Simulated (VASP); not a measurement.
# TaAl3 (I4/mmm) in VASP: further runs, part 2 of 2

VASP 6.6.1. Earlier steps stand in the parts before.

**5. Single point, PBEsol**

This run uses another cell than the first one, of 16.93 Å³/atom, 1.075 times its volume.

Input file INCAR:

```
SYSTEM = TaAl3
ALGO = Normal ; EDIFF = 1E-6
ENCUT = 520 ; GGA = PS
ISIF = 2 ; ISMEAR = 1
LASPH = .TRUE. ; LCHARG = .TRUE.
LELF = .TRUE. ; LREAL = .FALSE.
LVHAR = .TRUE. ; LWAVE = .FALSE.
NBANDS = 18 ; NELM = 80
PREC = Accurate ; SIGMA = 0.1
```

Input file KPOINTS:

```
k-points
0
G
  8 8 8
  0 0 0
```

Input file POSCAR:

```
TaAl3
1.0
   -1.9674622698      1.9674622698      4.3742896170
    1.9674622698     -1.9674622698      4.3742896170
    1.9674622698      1.9674622698     -4.3742896170
Ta Al
1 3
Direct
    0.5000000000      0.5000000000      0.0000000000
    0.0000000000      0.0000000000      0.0000000000
    0.7500000000      0.2500000000      0.5000000000
    0.2500000000      0.7500000000      0.5000000000
```

Potentials or basis: VASP PAW PBE potentials, release 64 (Ta_pv, Al).

Run with:

```console
$ cat potpaw_PBE.64/Ta_pv/POTCAR potpaw_PBE.64/Al/POTCAR > POTCAR
$ mpirun -np 1 vasp_std > vasp.out
```

OUTCAR:

```text
SYSTEM = TaAl3
   EDIFF = 1E-6
   ENCUT = 520
   GGA = PS
   ISIF = 2
   ISMEAR = 1
   LASPH = .TRUE.
   LREAL = .FALSE.
   NELM = 80
   PREC = Accurate

 ion  position               nearest neighbor table
   1  0.500  0.500  0.000-   2 2.78   2 2.78   2 2.78   2 2.78   4 2.94   3 2.94   4 2.94   3 2.94
                             4 2.94   4 2.94   3 2.94   3 2.94
   2  0.000  0.000  0.000-   1 2.78   1 2.78   1 2.78   1 2.78   4 2.94   3 2.94   4 2.94   4 2.94
                             3 2.94   3 2.94   4 2.94   3 2.94
   3  0.750  0.250  0.500-   4 2.78   4 2.78   4 2.78   4 2.78   2 2.94   1 2.94   2 2.94   2 2.94
                             1 2.94   1 2.94   2 2.94   1 2.94
   4  0.250  0.750  0.500-   3 2.78   3 2.78   3 2.78   3 2.78   2 2.94   1 2.94   2 2.94   1 2.94
                             2 2.94   2 2.94   1 2.94   1 2.94

  LATTYP: Found a body centered tetragonal cell.
 ALAT       =     3.9349245396
 C/A-ratio  =     2.2233156306

  Lattice vectors:

 A1 = (  -1.9674622698,   1.9674622698,   4.3742896170)
 A2 = (   1.9674622698,  -1.9674622698,   4.3742896170)
 A3 = (   1.9674622698,   1.9674622698,  -4.3742896170)

Analysis of symmetry for initial positions (statically):
[... 173 lines left out ...]
  free energy    TOTEN  =       -25.92778558 eV

  energy without entropy =      -25.92735615  energy(sigma->0) =      -25.92764243

 E-fermi :   7.3204     XC(G=0): -10.9068

 val. band max:        7.3167051386   @ k =  -0.3750   0.3750   0.0000
 cond. band min:       7.3299435389   @ k =  -0.3750   0.5000   0.3750
 fundamental gap:      0.0132384003
 Fermi energy:         7.3203995503

 k-point     1 :       0.0000    0.0000    0.0000
  band No.  band energies     occupation
      1     -27.1439      2.00000
      2     -27.1439      2.00000
      3     -26.9459      2.00000
      4      -3.1975      2.00000
      5       3.4264      2.00000
      6       4.4296      2.00000
[... 481 lines left out ...]
      5       0.4036      2.00000
      6       3.2100      2.00000
[... 10 lines left out ...]
     17      13.0164      0.00000
     18      14.5631      0.00000

 [... further k-points ...]
[... 5 lines left out ...]
  --------------------------------------------------------------------------------------
  -------------------------------------------------------------------------------------
  Total       -4.0928321     -4.0928321     -4.0223700      0.0000000     -0.0000000     -0.0000000
  in kB      -96.8175668    -96.8175668    -95.1507581      0.0000000     -0.0000000     -0.0000000
  external PRESSURE =     -96.2619639 kB  Pullay stress =       0.0000000 kB

 VOLUME and BASIS-vectors are now :
 -----------------------------------------------------------------------------
  energy-cutoff  :      520.00
  volume of cell :       67.73
      direct lattice vectors                 reciprocal lattice vectors
    -1.967462270  1.967462270  4.374289617     0.000000000  0.254134480  0.114304274
     1.967462270 -1.967462270  4.374289617     0.254134480  0.000000000  0.114304274
     1.967462270  1.967462270 -4.374289617     0.254134480  0.254134480  0.000000000

 POSITION                                       TOTAL-FORCE (eV/Angst)
 -----------------------------------------------------------------------------------
      0.00000      0.00000      4.37429        -0.000000     -0.000000     -0.000000
      0.00000      0.00000      0.00000        -0.000000     -0.000000     -0.000000
      0.00000      1.96746      2.18714         0.000000     -0.000000     -0.000000
      1.96746      0.00000      2.18714        -0.000000      0.000000      0.000000
 -----------------------------------------------------------------------------------
    total drift:                               -0.000000     -0.000000      0.000000

  FREE ENERGIE OF THE ION-ELECTRON SYSTEM (eV)
  ---------------------------------------------------
  free  energy   TOTEN  =       -25.9277855755 eV

  energy  without entropy=      -25.9273561524  energy(sigma->0) =      -25.92764243
```

OSZICAR:

```text
N       E                     dE             d eps       ncg     rms          rms(c)
DAV:   1     0.813302676225E+02    0.81330E+02   -0.92591E+03  2132   0.953E+02
DAV:   2    -0.240452934186E+02   -0.10538E+03   -0.10299E+03  2640   0.229E+02
DAV:   3    -0.267311904451E+02   -0.26859E+01   -0.26343E+01  2752   0.319E+01
DAV:   4    -0.267603587429E+02   -0.29168E-01   -0.29121E-01  2586   0.357E+00
DAV:   5    -0.267608260423E+02   -0.46730E-03   -0.46727E-03  2674   0.485E-01    0.128E+01
DAV:   6    -0.260533954636E+02    0.70743E+00   -0.26829E+00  2380   0.919E+00    0.537E+00
DAV:   7    -0.259597346005E+02    0.93661E-01   -0.22152E-01  2330   0.227E+00    0.281E+00
DAV:   8    -0.259284364552E+02    0.31298E-01   -0.41255E-02  2554   0.136E+00    0.322E-01
DAV:   9    -0.259278298944E+02    0.60656E-03   -0.14862E-03  2684   0.233E-01    0.139E-01
DAV:  10    -0.259277906988E+02    0.39196E-04   -0.19582E-04  2442   0.974E-02    0.301E-02
DAV:  11    -0.259277870005E+02    0.36982E-05   -0.26574E-05  2414   0.378E-02    0.737E-03
DAV:  12    -0.259277855154E+02    0.14851E-05   -0.42936E-06  2088   0.106E-02    0.182E-03
DAV:  13    -0.259277855755E+02   -0.60073E-07   -0.43054E-07  1226   0.380E-03
   1 F= -.25927786E+02 E0= -.25927642E+02  d E =-.429423E-03
```

stdout:

```text
POSCAR found type information on POSCAR TaAl
 POSCAR found :  2 types and       4 ions
 scaLAPACK will be used
 -----------------------------------------------------------------------------
|                                                                             |
|                                                                             |
|     You enforced a specific xc type in the INCAR file but a different       |
|     I HOPE YOU KNOW WHAT YOU ARE DOING!                                     |
|                                                                             |
 -----------------------------------------------------------------------------

 LDA part: xc-table for (Slater+PW92), standard interpolation
 POSCAR, INCAR and KPOINTS ok, starting setup
 FFT: planning ... GRIDC
 FFT: planning ... GRID_SOFT
 FFT: planning ... GRID
 WAVECAR not read
 entering main loop
```

Wall time 84 s (1 thread of Intel Xeon Platinum 8259CL at 2.50GHz (Skylake/Cascade Lake), shared host); peak memory 0.27 GiB.

What came out:

```yaml
Free_energy: -25.9278 eV
Pressure: -9.6 GPa
Band_gap_on_the_k_mesh: zero (band 10 reaches 7.54 eV, above the bottom of band 11 at 7.03 eV)
```

Caveat: the PAW data sets were made with another functional, which shifts forces and pressure a little; spin-orbit coupling is left out, which moves the levels of the heavy elements.

**6. Single point, PBEsol**

This run uses another cell than the first one, of 17.33 Å³/atom, 1.100 times its volume.

Input file INCAR:

```
ALGO = Normal ; EDIFF = 1E-6
ENCUT = 520 ; GGA = PS
ISIF = 2 ; ISMEAR = 1
LASPH = T ; LCHARG = T
LELF = T ; LREAL = F
LVHAR = T ; LWAVE = F
NBANDS = 18 ; NELM = 100
PREC = Accurate ; SIGMA = 0.1
```

Input file KPOINTS:

```
k-points
0
Gamma
  8 8 8
```

Input file POSCAR:

```
TaAl3
1.0
   -1.9825971897      1.9825971897      4.4079393210
    1.9825971897     -1.9825971897      4.4079393210
    1.9825971897      1.9825971897     -4.4079393210
Ta Al
1 3
Direct
    0.5000000000      0.5000000000      0.0000000000
    0.0000000000      0.0000000000      0.0000000000
    0.7500000000      0.2500000000      0.5000000000
    0.2500000000      0.7500000000      0.5000000000
```

Potentials or basis: VASP PAW PBE potentials, release 64 (Ta_pv, Al).

Run with:

```console
$ cat potpaw_PBE.64/Ta_pv/POTCAR potpaw_PBE.64/Al/POTCAR > POTCAR
$ mpirun -np 1 vasp_std > vasp.out
```

Run time: 1.9 min. Hardware: 1 thread of Intel Xeon Platinum 8259CL at 2.50GHz (Skylake/Cascade Lake), shared host; peak memory 0.27 GiB.

Results (log left out):

| Quantity | Value |
| --- | --- |
| Free energy | -25.8228 eV |
| Pressure | -11.7 GPa |
| Band gap on the k mesh | zero (band 10 reaches 7.32 eV, above the bottom of band 11 at 6.80 eV) |

Stress tensor (GPa, compression positive):
```
-11.83   0.00   0.00
  0.00 -11.83   0.00
  0.00   0.00 -11.55
```

Levels at points of the mesh, in eV from the Fermi level:
```csv
k point,band 8,band 9,band 10,band 11,band 12,band 13
"(0.00, 0.00, 0.00)",-2.06,-2.06,0.13,1.12,1.12,1.22
"(0.50, 0.00, 0.00)",-2.10,-1.20,-0.30,1.32,1.51,2.36
"(0.50, 0.50, 0.00)",-3.31,-2.99,-1.96,0.85,1.77,2.26
"(0.50, 0.50, 0.50)",-1.36,-1.20,-0.01,-0.01,0.29,2.70
```

Caveat: the PAW data sets were made with another functional, which shifts forces and pressure a little; spin-orbit coupling is left out, which moves the levels of the heavy elements.

**7. The runs side by side**

| cell | gap on the mesh (eV) | pressure (GPa) |
| --- | --- | --- |
| a = 5.061 Å, angles 135.4, 135.4, 64.9°, 4 atoms | none | -1.3 |
| a = 5.103 Å, angles 135.4, 135.4, 64.9°, 4 atoms | none | -4.5 |
| a = 5.144 Å, angles 135.4, 135.4, 64.9°, 4 atoms | none | -7.2 |
| a = 5.184 Å, angles 135.4, 135.4, 64.9°, 4 atoms | none | -9.6 |
| a = 5.224 Å, angles 135.4, 135.4, 64.9°, 4 atoms | none | -11.7 |

Alike in all rows: task single point; level PBEsol; potentials or basis VASP PAW PBE potentials, release 64 (Ta_pv, Al); no spin polarisation; k mesh 8 × 8 × 8; cutoff (eV) 520; smearing methfessel-paxton 0.1 eV.

Caveats: the PAW data sets were made with another functional, which shifts forces and pressure a little; spin-orbit coupling is left out, which moves the levels of the heavy elements.

Total energies depend on the potentials used, so only differences within one code and one set of settings carry meaning.
